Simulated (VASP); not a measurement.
# YCl (R-3m) in VASP: further runs

Runs on YCl. Level: PBEsol. Tasks: single point.

Program: VASP 6.6.1. These are calculated values, not measurements. Logs are shortened: lines on timing, memory, paths and dates and some standing lists are left out, and cuts for length are marked.

### Step 1. The cell of the first run

It takes space group R-3m (No. 166, trigonal). The conventional cell has a = 3.663 Å, b = 3.663 Å, c = 28.692 Å, α = 90.00°, β = 90.00°, γ = 120.00°. Within 3.7 Å of Y (site symmetry 3m) lie 3 Cl at 2.74 Å and 9 Y at 3.52 to 3.66 Å. Within 3.7 Å of Cl (site symmetry 3m) lie 3 Y at 2.74 Å and 6 Cl at 3.66 Å.

### Step 2. Single point, PBEsol (27.79 Å³/atom)

Input file INCAR:

```
  PREC = Accurate
  ENCUT = 520
  EDIFF = 1E-6
  ISMEAR = -1
  SIGMA = 0.1
  LREAL = F
  LASPH = T
  NELM = 60
  ALGO = Normal
  ISIF = 2
  LWAVE = F
  LCHARG = T
  GGA = PS
  LELF = T
  LVHAR = T
  NBANDS = 26
```

Input file KPOINTS:

```
Automatic mesh
0
Gamma
  10 10 10
```

Input file POSCAR:

```
YCl
1.0
    1.8316511318      1.0575042740      9.5640403340
   -1.8316511318      1.0575042740      9.5640403340
    0.0000000000     -2.1150085480      9.5640403340
Y Cl
2 2
Direct
    0.2157063438      0.2157063438      0.2157063438
    0.7842936562      0.7842936562      0.7842936562
    0.3904626129      0.3904626129      0.3904626129
    0.6095373871      0.6095373871      0.6095373871
```

Potentials or basis: VASP PAW PBE potentials, release 64 (Y_sv, Cl).

Launch:

```sh
cat potpaw_PBE.64/Y_sv/POTCAR potpaw_PBE.64/Cl/POTCAR > POTCAR
mpirun -np 1 vasp_std > vasp.out
```

OUTCAR:

```text
PREC = Accurate
   ENCUT = 520
   EDIFF = 1E-6
   ISMEAR = -1
   LREAL = F
   LASPH = T
   NELM = 60
   ISIF = 2
   GGA = PS

 ion  position               nearest neighbor table
   1  0.216  0.216  0.216-   4 2.74   4 2.74   4 2.74   2 3.52   2 3.52   2 3.52
   2  0.784  0.784  0.784-   3 2.74   3 2.74   3 2.74   1 3.52   1 3.52   1 3.52
   3  0.390  0.390  0.390-   2 2.74   2 2.74   2 2.74
   4  0.610  0.610  0.610-   1 2.74   1 2.74   1 2.74

  LATTYP: Found a trigonal (rhomboedric) cell.
 ALAT       =     9.7951073842
 COS(alpha) =     0.9300645925

  Lattice vectors:

 A1 = (   1.8316511318,   1.0575042740,   9.5640403340)
 A2 = (  -1.8316511318,   1.0575042740,   9.5640403340)
 A3 = (   0.0000000000,  -2.1150085480,   9.5640403340)

Analysis of symmetry for initial positions (statically):
=====================================================================
 Subroutine PRICEL returns:
 Original cell was already a primitive cell.

 Routine SETGRP: Setting up the symmetry group for a
 trigonal (rhombohedral) supercell.

 Subroutine GETGRP returns: Found 12 space group operations
 (whereof 12 operations were pure point group operations)
 out of a pool of 12 trial point group operations.

The static configuration has the point symmetry D_3d.

Analysis of symmetry for dynamics (positions and initial velocities):
=====================================================================
 Subroutine PRICEL returns:
 Original cell was already a primitive cell.

 Routine SETGRP: Setting up the symmetry group for a
 trigonal (rhombohedral) supercell.

 Subroutine GETGRP returns: Found 12 space group operations
 (whereof 12 operations were pure point group operations)
 out of a pool of 12 trial point group operations.

The dynamic configuration has the point symmetry D_3d.

 Subroutine INISYM returns: Found 12 space group operations
 (whereof 12 operations are pure point group operations),
 and found     1 'primitive' translations

----------------------------------------------------------------------------------------

                                     Primitive cell

  volume of cell :     111.1521

  direct lattice vectors                    reciprocal lattice vectors
     1.831651132  1.057504274  9.564040334     0.272977747  0.157603776  0.034852774
    -1.831651132  1.057504274  9.564040334    -0.272977747  0.157603776  0.034852774
     0.000000000 -2.115008548  9.564040334     0.000000000 -0.315207552  0.034852774

  length of vectors
     9.795107384  9.795107384  9.795107384     0.317128549  0.317128549  0.317128549

  position of ions in fractional coordinates (direct lattice)
     0.215706344  0.215706344  0.215706344
     0.784293656  0.784293656  0.784293656
     0.390462613  0.390462613  0.390462613
     0.609537387  0.609537387  0.609537387

  ion indices of the primitive-cell ions
   primitive index   ion index
                 1           1
                 2           2
                 3           3
                 4           4

----------------------------------------------------------------------------------------

 KPOINTS: Automatic mesh

Automatic generation of k-mesh.
 Grid dimensions read from file:
 generate k-points for:   10   10   10

 Generating k-lattice:

  Cartesian coordinates                     Fractional coordinates (reciprocal lattice)
     0.027297775  0.015760378  0.003485277     0.100000000  0.000000000 -0.000000000
    -0.027297775  0.015760378  0.003485277     0.000000000  0.100000000 -0.000000000
     0.000000000 -0.031520755  0.003485277    -0.000000000 -0.000000000  0.100000000

  Length of vectors
     0.031712855  0.031712855  0.031712855

  Shift w.r.t. Gamma in fractional coordinates (k-lattice)
     0.000000000  0.000000000  0.000000000

 Subroutine IBZKPT returns following result:
 ===========================================

 Found    116 irreducible k-points:

 Following reciprocal coordinates:
            Coordinates               Weight
  0.000000  0.000000  0.000000      1.000000
  0.100000  0.000000  0.000000      6.000000
  0.200000  0.000000  0.000000      6.000000
  0.300000  0.000000  0.000000      6.000000
  0.400000  0.000000 -0.000000      6.000000
  0.500000  0.000000 -0.000000      3.000000
[... 16 lines left out ...]
  0.300000  0.300000  0.000000      6.000000
  0.400000  0.300000  0.000000     12.000000
 [... further k-points ...]
   k-points           NKPTS =    116   k-points in BZ     NKDIM =    116   number of bands    NBANDS=     26
   number of dos      NEDOS =    301   number of ions     NIONS =      4
   total plane-waves  NPLWV = 512000
   dimension x,y,z NGX =    80 NGY =   80 NGZ =   80
   dimension x,y,z NGXF=   160 NGYF=  160 NGZF=  160
   ions per type =               2   2
   NGX,Y,Z   is equivalent  to a cutoff of  13.58, 13.58, 13.58 a.u.
   NGXF,Y,Z  is equivalent  to a cutoff of  27.16, 27.16, 27.16 a.u.
 SYSTEM =  unknown system
   PREC   = accura    normal or accurate (medium, high low for compatibility)
   ISTART =      0    job   : 0-new  1-cont  2-samecut
   ICHARG =      2    charge: 1-file 2-atom 10-const
   ISPIN  =      1    spin polarized calculation?
   LNONCOLLINEAR =      F non collinear calculations
   LSORBIT =      F    spin-orbit coupling
   LASPH  =      T    aspherical Exc in radial PAW
   ENCUT  =  520.0 eV  38.22 Ry    6.18 a.u.  18.21 18.21 18.21*2*pi/ulx,y,z
   NELM   =     60;   NELMIN=  2; NELMDL= -5     # of ELM steps
   EDIFF  = 0.1E-05   stopping-criterion for ELM
   LREAL  =      F    real-space projection
   EDIFFG = 0.1E-04   stopping-criterion for IOM
   NSW    =      0    number of steps for IOM
   IBRION =     -1    ionic relax: 0-MD 1-quasi-New 2-CG
   NFREE  =      0    steps in history (QN), initial steepest desc. (CG)
   ISIF   =      2    stress and relaxation
   ISYM   =      2    0-nonsym 1-usesym 2-fastsym
   POTIM  = 0.5000    time-step for ionic-motion
   TEBEG  =    0.0;   TEEND  =   0.0 temperature during run
   PSTRESS=    0.0 pullay stress
   NELECT =      36.0000    total number of electrons
   NUPDOWN=      -1.0000    fix difference up-down
   EMIN   =  10.00;   EMAX   =-10.00  energy-range for DOS
   EFERMI =   0.00;   METHOD = LEGACY
   ISMEAR =    -1;   SIGMA  =   0.10  broadening in eV -4-tet -1-fermi 0-gaus
   EFERMI_NEDOS =   21; number of points for ismear=-14 and -15
   IALGO  =     38    algorithm
   IMIX   =      4    mixing-type and parameters
     AMIX     =   0.40;   BMIX     =  1.00
     AMIX_MAG =   1.60;   BMIX_MAG =  1.00
  volume/ion in A,a.u.               =      27.79       187.52
  Fermi-wavevector in a.u.,A,eV,Ry     =   1.124268  2.124558 17.197470  1.263978
  Thomas-Fermi vector in A             =   2.260939
   LORBIT       =      0    0 simple, 1 ext, 2 COOP (PROOUT), +10 PAW based schemes
   GGA     = PS    functional components
   LHFCALC =     F    Hartree Fock is set to
   AEXX    =    0.0000 exact exchange contribution
   IVDW    =     0    specifies the selected vdW correction
   LEPSILON=     F    determine dielectric tensor
   LRPA    =     F    only Hartree local field effects (RPA)
 non-spin polarized calculation
  energy-cutoff  :      520.00
  volume of cell :      111.15
 maximum number of plane-waves:      3012
 NGX is ok and might be reduce to    80
   NGX = 37   NGY = 37   NGZ = 37

 number of electron      35.9999998 magnetization

 Free energy of the ion-electron system (eV)
  ---------------------------------------------------
  ext. energy  EPLUGINS =         0.00000000
  ---------------------------------------------------
  free energy    TOTEN  =       -23.65831745 eV

  energy without entropy =      -23.48281754  energy(sigma->0) =      -23.57056749

 E-fermi :   3.1826     XC(G=0):  -9.1258

 val. band max:        3.1806627165   @ k =  -0.2000   0.4000   0.2000
 cond. band min:       3.1830381398   @ k =  -0.4000   0.2000   0.1000
 fundamental gap:      0.0023754232
 Fermi energy:         3.1826491168

 k-point     1 :       0.0000    0.0000    0.0000
  band No.  band energies     occupation
      1     -39.4909      2.00000
      2     -39.4516      2.00000
      3     -19.7399      2.00000
      4     -19.4418      2.00000
      5     -19.3507      2.00000
      6     -19.3507      2.00000
[... 18 lines left out ...]
     25       6.2584      0.00000
     26       6.6198      0.00000

 k-point     2 :       0.1000    0.0000    0.0000
  band No.  band energies     occupation
      1     -39.4866      2.00000
      2     -39.4490      2.00000
      3     -19.7229      2.00000
      4     -19.4707      2.00000
      5     -19.3614      2.00000
      6     -19.3611      2.00000
[... 18 lines left out ...]
     25       6.3676      0.00000
     26       6.7517      0.00000

 k-point     3 :       0.2000    0.0000    0.0000
  band No.  band energies     occupation
      1     -39.4753      2.00000
      2     -39.4426      2.00000
      3     -19.6790      2.00000
      4     -19.5565      2.00000
      5     -19.4610      2.00000
      6     -19.3886      2.00000
[... 18 lines left out ...]
     25       6.6618      0.00000
     26       6.9044      0.00000

 k-point     4 :       0.3000    0.0000    0.0000
  band No.  band energies     occupation
      1     -39.4607      2.00000
      2     -39.4353      2.00000
      3     -19.6783      2.00000
      4     -19.6422      2.00000
      5     -19.5568      2.00000
      6     -19.4213      2.00000
[... 18 lines left out ...]
     25       7.1444      0.00000
     26       7.4612      0.00000
[... 496 lines left out ...]
      1     -39.4535      2.00000
      2     -39.4323      2.00000
      3     -19.6739      2.00000
      4     -19.6572      2.00000
      5     -19.5826      2.00000
      6     -19.4358      2.00000
[... 18 lines left out ...]
     25       7.8049      0.00000
     26       7.9509      0.00000

 k-point    23 :       0.3000    0.3000    0.0000
  band No.  band energies     occupation
      1     -39.4607      2.00000
      2     -39.4353      2.00000
      3     -19.6786      2.00000
      4     -19.6422      2.00000
      5     -19.5565      2.00000
      6     -19.4213      2.00000
[... 18 lines left out ...]
     25       7.1340      0.00000
     26       7.8111      0.00000

 k-point    24 :       0.4000    0.3000    0.0000
  band No.  band energies     occupation
      1     -39.4519      2.00000
      2     -39.4318      2.00000
      3     -19.7145      2.00000
      4     -19.6831      2.00000
      5     -19.5503      2.00000
      6     -19.4476      2.00000
[... 18 lines left out ...]
     25       7.7574      0.00000
     26       7.9294      0.00000

 [... further k-points ...]

------------------------ aborting loop because EDIFF is reached ----------------------------------------

  FORCE on cell =-STRESS in cart. coord.  units (eV):
  Direction    XX          YY          ZZ          XY          YZ          ZX
  --------------------------------------------------------------------------------------
  -------------------------------------------------------------------------------------
  Total        0.3284747      0.3284747      0.0716883      0.0000000     -0.0000000      0.0000000
  in kB        4.7347273      4.7347273      1.0333351      0.0000000     -0.0000000      0.0000000
  external PRESSURE =       3.5009299 kB  Pullay stress =       0.0000000 kB

 VOLUME and BASIS-vectors are now :
 -----------------------------------------------------------------------------
  energy-cutoff  :      520.00
  volume of cell :      111.15
      direct lattice vectors                 reciprocal lattice vectors
     1.831651132  1.057504274  9.564040334     0.272977747  0.157603776  0.034852774
    -1.831651132  1.057504274  9.564040334    -0.272977747  0.157603776  0.034852774
     0.000000000 -2.115008548  9.564040334     0.000000000 -0.315207552  0.034852774

 POSITION                                       TOTAL-FORCE (eV/Angst)
 -----------------------------------------------------------------------------------
      0.00000      0.00000      6.18907         0.000000     -0.000000     -0.010980
      0.00000      0.00000     22.50305         0.000000      0.000000      0.010980
      0.00000      0.00000     11.20320         0.000000      0.000000     -0.006149
      0.00000      0.00000     17.48892         0.000000     -0.000000      0.006149
 -----------------------------------------------------------------------------------
    total drift:                                0.000000      0.000000      0.000000

  FREE ENERGIE OF THE ION-ELECTRON SYSTEM (eV)
  ---------------------------------------------------
  free  energy   TOTEN  =       -23.6583174480 eV

  energy  without entropy=      -23.4828175353  energy(sigma->0) =      -23.57056749
```

Wall time 24 min (1 thread of Intel Xeon 6975P-C (Granite Rapids), shared host); peak memory 1.2 GiB.

What came out:

| Item | Value |
| --- | --- |
| Free energy | -23.6583 eV |
| Pressure | 0.4 GPa |
| Largest force | 0.011 eV/Å |
| Band gap on the k mesh | zero (bands 18 and 19 overlap by 0.04 eV) |

Forces on the atoms (eV/Å):
```
Y    0.000  0.000 -0.011
Y    0.000  0.000  0.011
Cl   0.000  0.000 -0.006
Cl   0.000  0.000  0.006
```

Caveat: the PAW data sets were made with another functional, which shifts forces and pressure a little.

(Part 1 of 2 ends here.)
